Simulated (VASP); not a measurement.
# GdSe (Fm-3m) in VASP: notebook, part 3 of 9

VASP 6.6.1.

## (18) Equation of state, PBE, collinear spin, ferromagnetic start, 23.30 Å³/atom

File INCAR:

```
PREC = Accurate
ENCUT = 250
EDIFF = 1E-6
ISMEAR = 0
SIGMA = 0.05
LREAL = False
LASPH = True
NELM = 100
ALGO = Normal
ISIF = 2
LWAVE = False
LCHARG = False
ISPIN = 2
MAGMOM = 7 0
LORBIT = 11
LMAXMIX = 6
GGA = PE
ADDGRID = False
```

File KPOINTS:

```
Automatic mesh
0
Gamma
  6 6 6
```

File POSCAR:

```
GdSe
1.0
    0.0000000000      2.8563515425      2.8563515425
    2.8563515425      0.0000000000      2.8563515425
    2.8563515425      2.8563515425      0.0000000000
Gd Se
1 1
Direct
    0.0000000000      0.0000000000      0.0000000000
    0.5000000000      0.5000000000      0.5000000000
```

Potentials or basis: VASP PAW PBE potentials, release 64 (Gd, Se).

Command:

```
cat potpaw_PBE.64/Gd/POTCAR potpaw_PBE.64/Se/POTCAR > POTCAR
mpirun -np 1 vasp_std > vasp.out
```

Wall time 18 s (1 thread of Intel Xeon Platinum 8488C (Sapphire Rapids), shared host); peak memory 0.16 GiB.

The run converged, but a check on its numbers failed (symmetry, net force, bounds or a known fault of this set-up), so they aren't taken as properties of the crystal.

Caveat: the cutoff lies under the usual one of these potentials, so the numbers hold a large basis-set error; spin-orbit coupling is left out, which moves the levels of the heavy elements; a cell with one magnetic atom can't hold antiferromagnetic order, which such compounds often take; without U or exact exchange the f levels are misplaced, which can shift volumes.

## (19) Equation of state, PBE, collinear spin, ferromagnetic start, 24.75 Å³/atom

INCAR is that of step 18.

KPOINTS is that of step 18.

File POSCAR:

```
GdSe
1.0
    0.0000000000      2.9140711651      2.9140711651
    2.9140711651      0.0000000000      2.9140711651
    2.9140711651      2.9140711651      0.0000000000
Gd Se
1 1
Direct
    0.0000000000      0.0000000000      0.0000000000
    0.5000000000      0.5000000000      0.5000000000
```

Command:

```
cat potpaw_PBE.64/Gd/POTCAR potpaw_PBE.64/Se/POTCAR > POTCAR
mpirun -np 1 vasp_std > vasp.out
```

Wall time 23 s (1 thread of Intel Xeon Platinum 8488C (Sapphire Rapids), shared host); peak memory 0.15 GiB.

The run converged, but a check on its numbers failed (symmetry, net force, bounds or a known fault of this set-up), so they aren't taken as properties of the crystal.

Caveat: the cutoff lies under the usual one of these potentials, so the numbers hold a large basis-set error; spin-orbit coupling is left out, which moves the levels of the heavy elements; a cell with one magnetic atom can't hold antiferromagnetic order, which such compounds often take; without U or exact exchange the f levels are misplaced, which can shift volumes.

## (20) Equation of state, PBE, collinear spin, ferromagnetic start, 23.30 Å³/atom

Changes to INCAR since step 19:

```diff
@@ -1,3 +1,3 @@
 PREC = Accurate
-ENCUT = 250
+ENCUT = 300
 EDIFF = 1E-6
```

KPOINTS is that of step 19.

File POSCAR:

```
GdSe
1.0
    0.0000000000      2.8563515425      2.8563515425
    2.8563515425      0.0000000000      2.8563515425
    2.8563515425      2.8563515425      0.0000000000
Gd Se
1 1
Direct
    0.0000000000      0.0000000000      0.0000000000
    0.5000000000      0.5000000000      0.5000000000
```

Command:

```
cat potpaw_PBE.64/Gd/POTCAR potpaw_PBE.64/Se/POTCAR > POTCAR
mpirun -np 1 vasp_std > vasp.out
```

It took 25 s on 1 thread of Intel Xeon Platinum 8488C (Sapphire Rapids), shared host; peak memory 0.16 GiB.

The run converged, but a check on its numbers failed (symmetry, net force, bounds or a known fault of this set-up), so they aren't taken as properties of the crystal.

Caveat: the cutoff lies under the usual one of these potentials, so the numbers hold a large basis-set error; spin-orbit coupling is left out, which moves the levels of the heavy elements; a cell with one magnetic atom can't hold antiferromagnetic order, which such compounds often take; without U or exact exchange the f levels are misplaced, which can shift volumes.

## (21) Equation of state, PBE, collinear spin, ferromagnetic start, 24.75 Å³/atom

INCAR is that of step 20.

KPOINTS is that of step 20.

File POSCAR:

```
GdSe
1.0
    0.0000000000      2.9140711651      2.9140711651
    2.9140711651      0.0000000000      2.9140711651
    2.9140711651      2.9140711651      0.0000000000
Gd Se
1 1
Direct
    0.0000000000      0.0000000000      0.0000000000
    0.5000000000      0.5000000000      0.5000000000
```

Potentials or basis: VASP PAW PBE potentials, release 64 (Gd, Se).

Command:

```
cat potpaw_PBE.64/Gd/POTCAR potpaw_PBE.64/Se/POTCAR > POTCAR
mpirun -np 1 vasp_std > vasp.out
```

Wall time 24 s (1 thread of Intel Xeon Platinum 8488C (Sapphire Rapids), shared host); peak memory 0.16 GiB.

The run converged, but a check on its numbers failed (symmetry, net force, bounds or a known fault of this set-up), so they aren't taken as properties of the crystal.

Caveat: the cutoff lies under the usual one of these potentials, so the numbers hold a large basis-set error; spin-orbit coupling is left out, which moves the levels of the heavy elements; a cell with one magnetic atom can't hold antiferromagnetic order, which such compounds often take; without U or exact exchange the f levels are misplaced, which can shift volumes.

## (22) Equation of state, PBE, collinear spin, ferromagnetic start, 23.30 Å³/atom

Changes to INCAR since step 21:

```diff
@@ -1,3 +1,3 @@
 PREC = Accurate
-ENCUT = 300
+ENCUT = 250
 EDIFF = 1E-6
```

File KPOINTS:

```
Automatic mesh
0
Gamma
  7 7 7
```

File POSCAR:

```
GdSe
1.0
    0.0000000000      2.8563515425      2.8563515425
    2.8563515425      0.0000000000      2.8563515425
    2.8563515425      2.8563515425      0.0000000000
Gd Se
1 1
Direct
    0.0000000000      0.0000000000      0.0000000000
    0.5000000000      0.5000000000      0.5000000000
```

Command:

```
cat potpaw_PBE.64/Gd/POTCAR potpaw_PBE.64/Se/POTCAR > POTCAR
mpirun -np 1 vasp_std > vasp.out
```

Wall time 32 s (1 thread of Intel Xeon Platinum 8488C (Sapphire Rapids), shared host); peak memory 0.16 GiB.

The run converged, but a check on its numbers failed (symmetry, net force, bounds or a known fault of this set-up), so they aren't taken as properties of the crystal.

Caveat: the cutoff lies under the usual one of these potentials, so the numbers hold a large basis-set error; spin-orbit coupling is left out, which moves the levels of the heavy elements; a cell with one magnetic atom can't hold antiferromagnetic order, which such compounds often take; without U or exact exchange the f levels are misplaced, which can shift volumes.

## (23) Equation of state, PBE, collinear spin, ferromagnetic start, 24.75 Å³/atom

INCAR is that of step 22.

KPOINTS is that of step 22.

File POSCAR:

```
GdSe
1.0
    0.0000000000      2.9140711651      2.9140711651
    2.9140711651      0.0000000000      2.9140711651
    2.9140711651      2.9140711651      0.0000000000
Gd Se
1 1
Direct
    0.0000000000      0.0000000000      0.0000000000
    0.5000000000      0.5000000000      0.5000000000
```

Command:

```
cat potpaw_PBE.64/Gd/POTCAR potpaw_PBE.64/Se/POTCAR > POTCAR
mpirun -np 1 vasp_std > vasp.out
```

Run time: 22 s. Hardware: 1 thread of Intel Xeon Platinum 8488C (Sapphire Rapids), shared host; peak memory 0.16 GiB.

The run converged, but a check on its numbers failed (symmetry, net force, bounds or a known fault of this set-up), so they aren't taken as properties of the crystal.

Caveat: the cutoff lies under the usual one of these potentials, so the numbers hold a large basis-set error; spin-orbit coupling is left out, which moves the levels of the heavy elements; a cell with one magnetic atom can't hold antiferromagnetic order, which such compounds often take; without U or exact exchange the f levels are misplaced, which can shift volumes.

## (24) Equation of state, PBE, collinear spin, ferromagnetic start, 23.30 Å³/atom

Changes to INCAR since step 23:

```diff
@@ -1,3 +1,3 @@
 PREC = Accurate
-ENCUT = 250
+ENCUT = 400
 EDIFF = 1E-6
```

File KPOINTS:

```
Automatic mesh
0
Gamma
  6 6 6
```

File POSCAR:

```
GdSe
1.0
    0.0000000000      2.8563515425      2.8563515425
    2.8563515425      0.0000000000      2.8563515425
    2.8563515425      2.8563515425      0.0000000000
Gd Se
1 1
Direct
    0.0000000000      0.0000000000      0.0000000000
    0.5000000000      0.5000000000      0.5000000000
```

Potentials or basis: VASP PAW PBE potentials, release 64 (Gd, Se).

Command:

```
cat potpaw_PBE.64/Gd/POTCAR potpaw_PBE.64/Se/POTCAR > POTCAR
mpirun -np 1 vasp_std > vasp.out
```

Run time: 45 s. Hardware: 1 thread of Intel Xeon Platinum 8488C (Sapphire Rapids), shared host; peak memory 0.19 GiB.

The run converged, but some of its settings lie outside the range that counts as converged, so its numbers aren't taken as properties of the crystal.

What came out:

```yaml
Free_energy: -18.8443 eV
Pressure: 5.5 GPa
Band_gap_on_the_k_mesh: none (metal or under the smearing width)
Net_moment: 6.86 μB per cell
Site_moments: Gd +6.66; Se -0.03 μB
Valence_electrons_inside_the_program's_atomic_spheres: Gd 15.29; Se 3.98
```

Caveat: the cutoff is under 1.25 times the usual one of these potentials, so pressure, stress and relaxed cells hold a basis-set (Pulay) error; spin-orbit coupling is left out, which moves the levels of the heavy elements; a cell with one magnetic atom can't hold antiferromagnetic order, which such compounds often take; without U or exact exchange the f levels are misplaced, which can shift volumes.

## (25) Equation of state, PBE, collinear spin, ferromagnetic start, 24.75 Å³/atom

INCAR is that of step 24.

KPOINTS is that of step 24.

File POSCAR:

```
GdSe
1.0
    0.0000000000      2.9140711651      2.9140711651
    2.9140711651      0.0000000000      2.9140711651
    2.9140711651      2.9140711651      0.0000000000
Gd Se
1 1
Direct
    0.0000000000      0.0000000000      0.0000000000
    0.5000000000      0.5000000000      0.5000000000
```

Command:

```
cat potpaw_PBE.64/Gd/POTCAR potpaw_PBE.64/Se/POTCAR > POTCAR
mpirun -np 1 vasp_std > vasp.out
```

It took 45 s on 1 thread of Intel Xeon Platinum 8488C (Sapphire Rapids), shared host; peak memory 0.19 GiB.

The run converged, but some of its settings lie outside the range that counts as converged, so its numbers aren't taken as properties of the crystal.

Results:

```
Free energy                                           : -18.9049 eV
Pressure                                              : 0.4 GPa
Band gap on the k mesh                                : none (metal or under the smearing width)
Net moment                                            : 6.84 μB per cell
Site moments                                          : Gd +6.65; Se -0.03 μB
Valence electrons inside the program's atomic spheres : Gd 15.25; Se 3.94
```

Caveat: the cutoff is under 1.25 times the usual one of these potentials, so pressure, stress and relaxed cells hold a basis-set (Pulay) error; spin-orbit coupling is left out, which moves the levels of the heavy elements; a cell with one magnetic atom can't hold antiferromagnetic order, which such compounds often take; without U or exact exchange the f levels are misplaced, which can shift volumes.

## (26) Equation of state, PBE, collinear spin, ferromagnetic start, 23.30 Å³/atom

Changes to INCAR since step 25:

```diff
@@ -1,3 +1,3 @@
 PREC = Accurate
-ENCUT = 400
+ENCUT = 300
 EDIFF = 1E-6
```

File KPOINTS:

```
Automatic mesh
0
Gamma
  7 7 7
```

File POSCAR:

```
GdSe
1.0
    0.0000000000      2.8563515425      2.8563515425
    2.8563515425      0.0000000000      2.8563515425
    2.8563515425      2.8563515425      0.0000000000
Gd Se
1 1
Direct
    0.0000000000      0.0000000000      0.0000000000
    0.5000000000      0.5000000000      0.5000000000
```

Command:

```
cat potpaw_PBE.64/Gd/POTCAR potpaw_PBE.64/Se/POTCAR > POTCAR
mpirun -np 1 vasp_std > vasp.out
```

Wall time 30 s (1 thread of Intel Xeon Platinum 8488C (Sapphire Rapids), shared host); peak memory 0.16 GiB.

The run converged, but a check on its numbers failed (symmetry, net force, bounds or a known fault of this set-up), so they aren't taken as properties of the crystal.

Caveat: the cutoff lies under the usual one of these potentials, so the numbers hold a large basis-set error; spin-orbit coupling is left out, which moves the levels of the heavy elements; a cell with one magnetic atom can't hold antiferromagnetic order, which such compounds often take; without U or exact exchange the f levels are misplaced, which can shift volumes.

## (27) Equation of state, PBE, collinear spin, ferromagnetic start, 24.75 Å³/atom

INCAR is that of step 26.

KPOINTS is that of step 26.

File POSCAR:

```
GdSe
1.0
    0.0000000000      2.9140711651      2.9140711651
    2.9140711651      0.0000000000      2.9140711651
    2.9140711651      2.9140711651      0.0000000000
Gd Se
1 1
Direct
    0.0000000000      0.0000000000      0.0000000000
    0.5000000000      0.5000000000      0.5000000000
```

Potentials or basis: VASP PAW PBE potentials, release 64 (Gd, Se).

Command:

```
cat potpaw_PBE.64/Gd/POTCAR potpaw_PBE.64/Se/POTCAR > POTCAR
mpirun -np 1 vasp_std > vasp.out
```

Wall time 27 s (1 thread of Intel Xeon Platinum 8488C (Sapphire Rapids), shared host); peak memory 0.16 GiB.

The run converged, but a check on its numbers failed (symmetry, net force, bounds or a known fault of this set-up), so they aren't taken as properties of the crystal.

Caveat: the cutoff lies under the usual one of these potentials, so the numbers hold a large basis-set error; spin-orbit coupling is left out, which moves the levels of the heavy elements; a cell with one magnetic atom can't hold antiferromagnetic order, which such compounds often take; without U or exact exchange the f levels are misplaced, which can shift volumes.

## (28) Equation of state, PBE, collinear spin, ferromagnetic start, 23.30 Å³/atom

Changes to INCAR since step 27:

```diff
@@ -1,3 +1,3 @@
 PREC = Accurate
-ENCUT = 300
+ENCUT = 250
 EDIFF = 1E-6
```

File KPOINTS:

```
Automatic mesh
0
Gamma
  8 8 8
```

File POSCAR:

```
GdSe
1.0
    0.0000000000      2.8563515425      2.8563515425
    2.8563515425      0.0000000000      2.8563515425
    2.8563515425      2.8563515425      0.0000000000
Gd Se
1 1
Direct
    0.0000000000      0.0000000000      0.0000000000
    0.5000000000      0.5000000000      0.5000000000
```

Command:

```
cat potpaw_PBE.64/Gd/POTCAR potpaw_PBE.64/Se/POTCAR > POTCAR
mpirun -np 1 vasp_std > vasp.out
```

It took 32 s on 1 thread of Intel Xeon Platinum 8488C (Sapphire Rapids), shared host; peak memory 0.16 GiB.

The run converged, but a check on its numbers failed (symmetry, net force, bounds or a known fault of this set-up), so they aren't taken as properties of the crystal.

Caveat: the cutoff lies under the usual one of these potentials, so the numbers hold a large basis-set error; spin-orbit coupling is left out, which moves the levels of the heavy elements; a cell with one magnetic atom can't hold antiferromagnetic order, which such compounds often take; without U or exact exchange the f levels are misplaced, which can shift volumes.

## (29) Equation of state, PBE, collinear spin, ferromagnetic start, 24.75 Å³/atom

INCAR is that of step 28.

KPOINTS is that of step 28.

File POSCAR:

```
GdSe
1.0
    0.0000000000      2.9140711651      2.9140711651
    2.9140711651      0.0000000000      2.9140711651
    2.9140711651      2.9140711651      0.0000000000
Gd Se
1 1
Direct
    0.0000000000      0.0000000000      0.0000000000
    0.5000000000      0.5000000000      0.5000000000
```

Command:

```
cat potpaw_PBE.64/Gd/POTCAR potpaw_PBE.64/Se/POTCAR > POTCAR
mpirun -np 1 vasp_std > vasp.out
```

Wall time 31 s (1 thread of Intel Xeon Platinum 8488C (Sapphire Rapids), shared host); peak memory 0.16 GiB.

The run converged, but a check on its numbers failed (symmetry, net force, bounds or a known fault of this set-up), so they aren't taken as properties of the crystal.

Caveat: the cutoff lies under the usual one of these potentials, so the numbers hold a large basis-set error; spin-orbit coupling is left out, which moves the levels of the heavy elements; a cell with one magnetic atom can't hold antiferromagnetic order, which such compounds often take; without U or exact exchange the f levels are misplaced, which can shift volumes.

## (30) Equation of state, PBE, collinear spin, ferromagnetic start, 23.30 Å³/atom

Changes to INCAR since step 29:

```diff
@@ -1,3 +1,3 @@
 PREC = Accurate
-ENCUT = 250
+ENCUT = 450
 EDIFF = 1E-6
```

File KPOINTS:

```
Automatic mesh
0
Gamma
  6 6 6
```

File POSCAR:

```
GdSe
1.0
    0.0000000000      2.8563515425      2.8563515425
    2.8563515425      0.0000000000      2.8563515425
    2.8563515425      2.8563515425      0.0000000000
Gd Se
1 1
Direct
    0.0000000000      0.0000000000      0.0000000000
    0.5000000000      0.5000000000      0.5000000000
```

Potentials or basis: VASP PAW PBE potentials, release 64 (Gd, Se).

Command:

```
cat potpaw_PBE.64/Gd/POTCAR potpaw_PBE.64/Se/POTCAR > POTCAR
mpirun -np 1 vasp_std > vasp.out
```

Run time: 51 s. Hardware: 1 thread of Intel Xeon Platinum 8488C (Sapphire Rapids), shared host; peak memory 0.19 GiB.

These settings aren't checked as converged: the numbers below hold their error.

What came out:

* Free energy: -18.8571 eV
* Pressure: 5.6 GPa
* Band gap on the k mesh: none (metal or under the smearing width)
* Net moment: 6.86 μB per cell
* Site moments: Gd +6.66; Se -0.03 μB
* Valence electrons inside the program's atomic spheres: Gd 15.29; Se 3.98

Caveat: spin-orbit coupling is left out, which moves the levels of the heavy elements; a cell with one magnetic atom can't hold antiferromagnetic order, which such compounds often take; without U or exact exchange the f levels are misplaced, which can shift volumes.

## (31) Equation of state, PBE, collinear spin, ferromagnetic start, 24.75 Å³/atom

INCAR is that of step 30.

KPOINTS is that of step 30.

File POSCAR:

```
GdSe
1.0
    0.0000000000      2.9140711651      2.9140711651
    2.9140711651      0.0000000000      2.9140711651
    2.9140711651      2.9140711651      0.0000000000
Gd Se
1 1
Direct
    0.0000000000      0.0000000000      0.0000000000
    0.5000000000      0.5000000000      0.5000000000
```

Command:

```
cat potpaw_PBE.64/Gd/POTCAR potpaw_PBE.64/Se/POTCAR > POTCAR
mpirun -np 1 vasp_std > vasp.out
```

It took 81 s on 1 thread of Intel Xeon Platinum 8488C (Sapphire Rapids), shared host; peak memory 0.21 GiB.

The run converged, but some of its settings lie outside the range that counts as converged, so its numbers aren't taken as properties of the crystal.

Results:

| Item | Value |
| --- | --- |
| Free energy | -18.9179 eV |
| Pressure | 0.7 GPa |
| Band gap on the k mesh | none (metal or under the smearing width) |
| Net moment | 6.84 μB per cell |
| Site moments | Gd +6.65; Se -0.03 μB |
| Valence electrons inside the program's atomic spheres | Gd 15.26; Se 3.94 |

Caveat: spin-orbit coupling is left out, which moves the levels of the heavy elements; a cell with one magnetic atom can't hold antiferromagnetic order, which such compounds often take; without U or exact exchange the f levels are misplaced, which can shift volumes.

## (32) Equation of state, PBE, collinear spin, ferromagnetic start, 23.30 Å³/atom

Changes to INCAR since step 31:

```diff
@@ -1,3 +1,3 @@
 PREC = Accurate
-ENCUT = 450
+ENCUT = 300
 EDIFF = 1E-6
```

File KPOINTS:

```
Automatic mesh
0
Gamma
  8 8 8
```

File POSCAR:

```
GdSe
1.0
    0.0000000000      2.8563515425      2.8563515425
    2.8563515425      0.0000000000      2.8563515425
    2.8563515425      2.8563515425      0.0000000000
Gd Se
1 1
Direct
    0.0000000000      0.0000000000      0.0000000000
    0.5000000000      0.5000000000      0.5000000000
```

Command:

```
cat potpaw_PBE.64/Gd/POTCAR potpaw_PBE.64/Se/POTCAR > POTCAR
mpirun -np 1 vasp_std > vasp.out
```

It took 42 s on 1 thread of Intel Xeon Platinum 8488C (Sapphire Rapids), shared host; peak memory 0.17 GiB.

The run converged, but a check on its numbers failed (symmetry, net force, bounds or a known fault of this set-up), so they aren't taken as properties of the crystal.

Caveat: the cutoff lies under the usual one of these potentials, so the numbers hold a large basis-set error; spin-orbit coupling is left out, which moves the levels of the heavy elements; a cell with one magnetic atom can't hold antiferromagnetic order, which such compounds often take; without U or exact exchange the f levels are misplaced, which can shift volumes.

## (33) Equation of state, PBE, collinear spin, ferromagnetic start, 24.75 Å³/atom

INCAR is that of step 32.

KPOINTS is that of step 32.

File POSCAR:

```
GdSe
1.0
    0.0000000000      2.9140711651      2.9140711651
    2.9140711651      0.0000000000      2.9140711651
    2.9140711651      2.9140711651      0.0000000000
Gd Se
1 1
Direct
    0.0000000000      0.0000000000      0.0000000000
    0.5000000000      0.5000000000      0.5000000000
```

Potentials or basis: VASP PAW PBE potentials, release 64 (Gd, Se).

Command:

```
cat potpaw_PBE.64/Gd/POTCAR potpaw_PBE.64/Se/POTCAR > POTCAR
mpirun -np 1 vasp_std > vasp.out
```

Wall time 48 s (1 thread of Intel Xeon Platinum 8488C (Sapphire Rapids), shared host); peak memory 0.17 GiB.

The run converged, but a check on its numbers failed (symmetry, net force, bounds or a known fault of this set-up), so they aren't taken as properties of the crystal.

Caveat: the cutoff lies under the usual one of these potentials, so the numbers hold a large basis-set error; spin-orbit coupling is left out, which moves the levels of the heavy elements; a cell with one magnetic atom can't hold antiferromagnetic order, which such compounds often take; without U or exact exchange the f levels are misplaced, which can shift volumes.

(Continued in part 4 of 9.)
